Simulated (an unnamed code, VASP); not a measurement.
# FeSi (Fersilicite) in two plane-wave programs

Wanted: the spread between two codes on one cell, functional and k mesh.

Program: the unnamed code. Level of theory: plane waves, with VASP 6.6.1 beside it; band structure at LDA and band structure at PBEsol. Results are calculated unless marked as measured.

The database entry behind the starting cell differs from later determinations by our own check (about 0.5 % short), so it need not match the best structure at ambient conditions.

**1. The starting structure**

It takes space group P2_13 (No. 198, cubic). Conventional cell: a = 4.467 Å, b = 4.467 Å, c = 4.467 Å, α = 90.00°, β = 90.00°, γ = 90.00°. Fe has 7 Si at 2.24 to 2.51 Å nearest. Nearest to Si lie 7 Fe at 2.24 to 2.51 Å. Farther neighbours are not listed.

**2. VASP: band structure, LDA**

A single point gives forces, pressure and levels at one fixed geometry, so differences don't come from the geometry; what else differs is listed under the comparison.

Lines of VASP's logs that name or quote its potential files are left out.

INCAR reads:

```
SYSTEM = FeSi
PREC = Accurate
ENCUT = 400
EDIFF = 1E-06
NELM = 100
ISMEAR = 0
SIGMA = 0.02
LREAL = .FALSE.
ALGO = Normal
GGA = CA
NBANDS = 55
ISPIN = 2
MAGMOM = 3 3 3 3 0 0 0 0
LASPH = .TRUE.
LMAXMIX = 4
LORBIT = 11
LWAVE = .FALSE.
LCHARG = .FALSE.
KPAR = 2
NCORE = 4
```

POSCAR reads:

```
FeSi
1.0
    4.4670000000      0.0000000000      0.0000000000
    0.0000000000      4.4670000000      0.0000000000
    0.0000000000      0.0000000000      4.4670000000
Fe Si
4 4
Direct
    0.1340000000      0.1340000000      0.1340000000
    0.3660000000      0.8660000000      0.6340000000
    0.6340000000      0.3660000000      0.8660000000
    0.8660000000      0.6340000000      0.3660000000
    0.8445000000      0.8445000000      0.8445000000
    0.6555000000      0.1555000000      0.3445000000
    0.3445000000      0.6555000000      0.1555000000
    0.1555000000      0.3445000000      0.6555000000
```

KPOINTS reads:

```
Automatic mesh
0
Gamma
3 3 3
0 0 0
```

KPOINTS_OPT reads:

```
Line mode
12
Line-mode
Reciprocal
  0.00000000   0.00000000   0.00000000 GAMMA
  0.00000000   0.50000000   0.00000000 X

  0.00000000   0.50000000   0.00000000 X
  0.50000000   0.50000000   0.00000000 M

  0.50000000   0.50000000   0.00000000 M
  0.00000000   0.00000000   0.00000000 GAMMA

  0.00000000   0.00000000   0.00000000 GAMMA
  0.50000000   0.50000000   0.50000000 R

  0.50000000   0.50000000   0.50000000 R
  0.00000000   0.50000000   0.00000000 X

  0.50000000   0.50000000   0.00000000 M
  0.50000000   0.50000000   0.50000000 R
```

Potentials, in the order of the species: Fe and Si (PBE family, release 64).

Run with:

```sh
$ mpirun -np 8 vasp_std
```

Numbers of over 12 decimals in the logs are rounded to 6 here.

The program printed:

```text
[banner, memory and clock lines left out]
running    8 mpi-ranks, on    1 nodes
 distrk:  each k-point on    4 cores,    2 groups
 distr:  one band on    4 cores,    1 groups

 POSCAR found type information on POSCAR FeSi
 POSCAR found :  2 types and       8 ions
|                                                                             |
|               ----> ADVICE to this user running VASP <----                  |
|                                                                             |
|     You enforced a specific xc type in the INCAR file but a different       |
|     [... a line on the potential file left out ...]
|     I HOPE YOU KNOW WHAT YOU ARE DOING!                                     |
|                                                                             |

 LDA part: xc-table for (Slater(with rela. corr.)+CA(PZ))
 , standard interpolation
 POSCAR, INCAR and KPOINTS ok, starting setup
 FFT: planning ... GRIDC
 FFT: planning ... GRID_SOFT
 FFT: planning ... GRID
 WAVECAR not read
 entering main loop
       N       E                     dE             d eps       ncg     rms          rms(c)
DAV:   1     0.293964265606E+03    0.29396E+03   -0.14552E+04   880   0.785E+02
DAV:   2    -0.425593499925E+02   -0.33652E+03   -0.30063E+03   887   0.225E+02
DAV:   3    -0.711969161195E+02   -0.28638E+02   -0.26138E+02  1002   0.739E+01
DAV:   4    -0.720431125829E+02   -0.84620E+00   -0.84028E+00  1048   0.135E+01
DAV:   5    -0.720621800548E+02   -0.19067E-01   -0.19060E-01  1034   0.176E+00    0.359E+01
DAV:   6    -0.777522081007E+02   -0.56900E+01   -0.37206E+01  1108   0.873E+01    0.305E+01
DAV:   7    -0.664452648822E+02    0.11307E+02   -0.22893E+01  1106   0.647E+01    0.802E+00
DAV:   8    -0.661492477932E+02    0.29602E+00   -0.11330E+00  1289   0.697E+00    0.386E+00
DAV:   9    -0.660958549397E+02    0.53393E-01   -0.95447E-02  1328   0.270E+00    0.228E+00
DAV:  10    -0.661147820929E+02   -0.18927E-01   -0.23260E-02  1376   0.185E+00    0.977E-01
DAV:  11    -0.661146977392E+02    0.84354E-04   -0.70614E-03  1288   0.525E-01    0.437E-01
DAV:  12    -0.661154950384E+02   -0.79730E-03   -0.82303E-04  1152   0.349E-01    0.189E-01
DAV:  13    -0.661153824254E+02    0.11261E-03   -0.93286E-05  1336   0.935E-02    0.697E-02
DAV:  14    -0.661153819118E+02    0.51360E-06   -0.13039E-05  1256   0.378E-02    0.218E-02
DAV:  15    -0.661153792281E+02    0.26836E-05   -0.27295E-06   936   0.126E-02    0.937E-03
DAV:  16    -0.661153791119E+02    0.11628E-06   -0.34354E-07   608   0.489E-03
   1 F= -.66115379E+02 E0= -.66115379E+02  d E =-.112106E-12  mag=    -0.0002
 Start KPOINTS_OPT (optional k-point list driver)
k-point batch [1-4\72]
       N       E                     dE             ncg
DAV:   1     0.254870762723E+04    0.22225E+04      880
DAV:   2     0.122426066936E+04   -0.13244E+04      880
DAV:   3     0.111912313031E+04   -0.10514E+03     1040
DAV:   4     0.111621482687E+04   -0.29083E+01     1048
DAV:   5     0.111615673284E+04   -0.58094E-01     1040
DAV:   6     0.111615500952E+04   -0.17233E-02     1056
DAV:   7     0.111615494772E+04   -0.61799E-04     1064
DAV:   8     0.111615494527E+04   -0.24508E-05     1040
DAV:   9     0.111615494518E+04   -0.84374E-07      768
[...]
k-point batch [69-72\72]
       N       E                     dE             ncg
DAV:   1     0.253425295103E+04   -0.32643E+04      880
DAV:   2     0.119885990262E+04   -0.13354E+04      887
DAV:   3     0.108934437247E+04   -0.10952E+03      958
DAV:   4     0.108603321368E+04   -0.33112E+01     1008
DAV:   5     0.108596556445E+04   -0.67649E-01     1032
DAV:   6     0.108596350654E+04   -0.20579E-02     1024
DAV:   7     0.108596343266E+04   -0.73883E-04     1048
DAV:   8     0.108596342976E+04   -0.29023E-05     1016
DAV:   9     0.108596342966E+04   -0.99069E-07      696
```

From OUTCAR (step 2):

```text
ion  position               nearest neighbor table
   1  0.134  0.134  0.134-   5 2.24   6 2.34   7 2.34   8 2.34   8 2.51   7 2.51   6 2.51   3 2.74
                             4 2.74   2 2.74   2 2.74   4 2.74   3 2.74
   2  0.366  0.866  0.634-   6 2.24   5 2.34   7 2.34   8 2.34   7 2.51   8 2.51   5 2.51   1 2.74
                             1 2.74   3 2.74   3 2.74   4 2.74   4 2.74
   3  0.634  0.366  0.866-   7 2.24   6 2.34   5 2.34   8 2.34   6 2.51   8 2.51   5 2.51   1 2.74
                             4 2.74   2 2.74   2 2.74   4 2.74   1 2.74
   4  0.866  0.634  0.366-   8 2.24   6 2.34   7 2.34   5 2.34   5 2.51   6 2.51   7 2.51   1 2.74
                             3 2.74   2 2.74   1 2.74   2 2.74   3 2.74
   5  0.844  0.844  0.844-   1 2.24   2 2.34   3 2.34   4 2.34   4 2.51   3 2.51   2 2.51   6 2.76
                             8 2.76   6 2.76   8 2.76   7 2.76   7 2.76
   6  0.656  0.156  0.344-   2 2.24   1 2.34   3 2.34   4 2.34   3 2.51   4 2.51   1 2.51   5 2.76
                             5 2.76   7 2.76   7 2.76   8 2.76   8 2.76
   7  0.344  0.656  0.156-   3 2.24   2 2.34   1 2.34   4 2.34   2 2.51   4 2.51   1 2.51   6 2.76
                             8 2.76   8 2.76   6 2.76   5 2.76   5 2.76
   8  0.156  0.344  0.656-   4 2.24   2 2.34   3 2.34   1 2.34   1 2.51   2 2.51   3 2.51   5 2.76
                             7 2.76   5 2.76   7 2.76   6 2.76   6 2.76

  LATTYP: Found a simple cubic cell.
 ALAT       =     4.4670000000

 Subroutine GETGRP returns: Found 12 space group operations
 (whereof  3 operations were pure point group operations)

The static configuration has the point symmetry C_3 .
 The point group associated with its full space group is T   .

 Found      4 irreducible k-points:

   k-points           NKPTS =      4   k-points in BZ     NKDIM =      4   number of bands    NBANDS=     55

   dimension x,y,z NGX =    30 NGY =   30 NGZ =   30
   dimension x,y,z NGXF=    60 NGYF=   60 NGZF=   60

   ENCUT  =  400.0 eV  29.40 Ry    5.42 a.u.   7.28  7.28  7.28*2*pi/ulx,y,z

   NELECT =      48.0000    total number of electrons

 k-points in reciprocal lattice and weights: Automatic mesh
   0.00000000  0.00000000  0.00000000       0.037
   0.33333333  0.00000000  0.00000000       0.222
   0.33333333  0.33333333  0.00000000       0.444
   0.33333333  0.33333333  0.33333333       0.296

 average (electrostatic) potential at core
       1 -39.0899       2 -39.0899       3 -39.0899       4 -39.0899       5 -79.4330
       6 -79.4330       7 -79.4330       8 -79.4330

 E-fermi :   9.4041

 spin component 1
 k-point     1 :       0.0000    0.0000    0.0000
  band No.  band energies     occupation
    ...
     20       9.0663      1.00000
     21       9.0663      1.00000
     22       9.0663      1.00000
     23       9.3062      1.00000
     24       9.3062      1.00000
     25       9.9126      0.00000
     26       9.9126      0.00000
     27       9.9126      0.00000
     28      12.2663      0.00000
     29      12.2663      0.00000
    ...

 k-point     2 :       0.3333    0.0000    0.0000
  band No.  band energies     occupation
    ...
     20       8.3751      1.00000
     21       8.8861      1.00000
     22       9.1033      1.00000
     23       9.2788      1.00000
     24       9.2911      1.00000
     25       9.5463      0.00000
     26       9.6261      0.00000
     27      10.7958      0.00000
     28      11.3619      0.00000
     29      11.4696      0.00000
    ...

 k-point     3 :       0.3333    0.3333    0.0000
  band No.  band energies     occupation
    ...
     20       8.3744      1.00000
     21       8.5206      1.00000
     22       8.6583      1.00000
     23       9.0917      1.00000
     24       9.1374      1.00000
     25       9.5038      0.00000
     26       9.7908      0.00000
     27      10.7003      0.00000
     28      11.3041      0.00000
     29      12.0039      0.00000
    ...

 k-point     4 :       0.3333    0.3333    0.3333
  band No.  band energies     occupation
    ...
     21       8.5258      1.00000
     22       8.7249      1.00000
     23       8.7536      1.00000
     24       8.9687      1.00000
     25       9.5303      0.00000
     26       9.7055      0.00000
     27      10.2878      0.00000
     28      10.6813      0.00000
     29      12.3686      0.00000
     30      13.4308      0.00000
    ...

 spin component 2
 k-point     1 :       0.0000    0.0000    0.0000
  band No.  band energies     occupation
    ...
     20       9.0664      1.00000
     21       9.0664      1.00000
     22       9.0664      1.00000
     23       9.3063      1.00000
     24       9.3063      1.00000
     25       9.9127      0.00000
     26       9.9127      0.00000
     27       9.9127      0.00000
     28      12.2663      0.00000
     29      12.2663      0.00000
    ...

 k-point     2 :       0.3333    0.0000    0.0000
  band No.  band energies     occupation
    ...
     20       8.3752      1.00000
     21       8.8863      1.00000
     22       9.1035      1.00000
     23       9.2789      1.00000
     24       9.2913      1.00000
     25       9.5464      0.00000
     26       9.6262      0.00000
     27      10.7958      0.00000
     28      11.3620      0.00000
     29      11.4697      0.00000
    ...

  Total       -7.3266321     -7.3266321     -7.3266321      0.0000000     -0.0000000      0.0000000
  in kB     -131.6943400   -131.6943400   -131.6943400      0.0000000     -0.0000000      0.0000000
  external PRESSURE =    -131.6943400 kB  Pullay stress =       0.0000000 kB

  energy-cutoff  :      400.00
  volume of cell :       89.13
      direct lattice vectors                 reciprocal lattice vectors
     4.467000000  0.000000000  0.000000000     0.223863891  0.000000000  0.000000000
     0.000000000  4.467000000  0.000000000     0.000000000  0.223863891  0.000000000
     0.000000000  0.000000000  4.467000000     0.000000000  0.000000000  0.223863891

 POSITION                                       TOTAL-FORCE (eV/Angst)
 -----------------------------------------------------------------------------------
      0.59858      0.59858      0.59858         0.084140      0.084140      0.084140
      1.63492      3.86842      2.83208        -0.084140     -0.084140      0.084140
      2.83208      1.63492      3.86842         0.084140     -0.084140     -0.084140
      3.86842      2.83208      1.63492        -0.084140      0.084140     -0.084140
      3.77238      3.77238      3.77238        -0.335757     -0.335757     -0.335757
      2.92812      0.69462      1.53888         0.335757      0.335757     -0.335757
      1.53888      2.92812      0.69462        -0.335757      0.335757      0.335757
      0.69462      1.53888      2.92812         0.335757     -0.335757      0.335757
 -----------------------------------------------------------------------------------
    total drift:                                0.000000     -0.000000     -0.000000

  FREE ENERGIE OF THE ION-ELECTRON SYSTEM (eV)
  ---------------------------------------------------
  free  energy   TOTEN  =       -66.1153791119 eV

  energy  without entropy=      -66.1153791119  energy(sigma->0) =      -66.11537911

 total charge
# of ion       s       p       d       tot
------------------------------------------
    1        0.438   0.626   6.594   7.658
    2        0.438   0.626   6.594   7.658
    3        0.438   0.626   6.594   7.658
    4        0.438   0.626   6.594   7.658
    5        0.738   0.890   0.000   1.627
    6        0.738   0.890   0.000   1.627
    7        0.738   0.890   0.000   1.627
    8        0.738   0.890   0.000   1.627
--------------------------------------------------
tot          4.702   6.062  26.378  37.142

 magnetization (x)
# of ion       s       p       d       tot
------------------------------------------
    1       -0.000  -0.000   0.000   0.000
    2       -0.000  -0.000   0.000   0.000
    3       -0.000  -0.000   0.000   0.000
    4       -0.000  -0.000   0.000   0.000
    5       -0.000  -0.000   0.000  -0.000
    6       -0.000  -0.000   0.000  -0.000
    7       -0.000  -0.000   0.000  -0.000
    8       -0.000  -0.000   0.000  -0.000
--------------------------------------------------
tot         -0.000  -0.000   0.000   0.000

[... 2 further parts left out ...]
```

The moments of VASP's start collapse, so its state is non-magnetic. The PAW data sets were made with PBE, though LDA sets exist; this is a small mismatch. At this level the cell is under a tension of 13.2 GPa, so at these settings it is away from equilibrium.

[end of part 1 of 3]

[Lines on the potential files, build, host, timing and source positions are cut from VASP's logs without a mark.]

[Logs are printed without paths, hosts, clocks, repeated set-up lines and the standing remarks that a program may print on its own settings, such as how far it seeks lower states.]

[Hosts, paths, dates, database ids (printed as entryN), source tags and the programs' standing remarks are cut or masked in the printed files.]

[VASP's PBE data sets in a run with another functional are called a small mismatch above; for pressures it isn't always small: they can move by 1 GPa and more.]
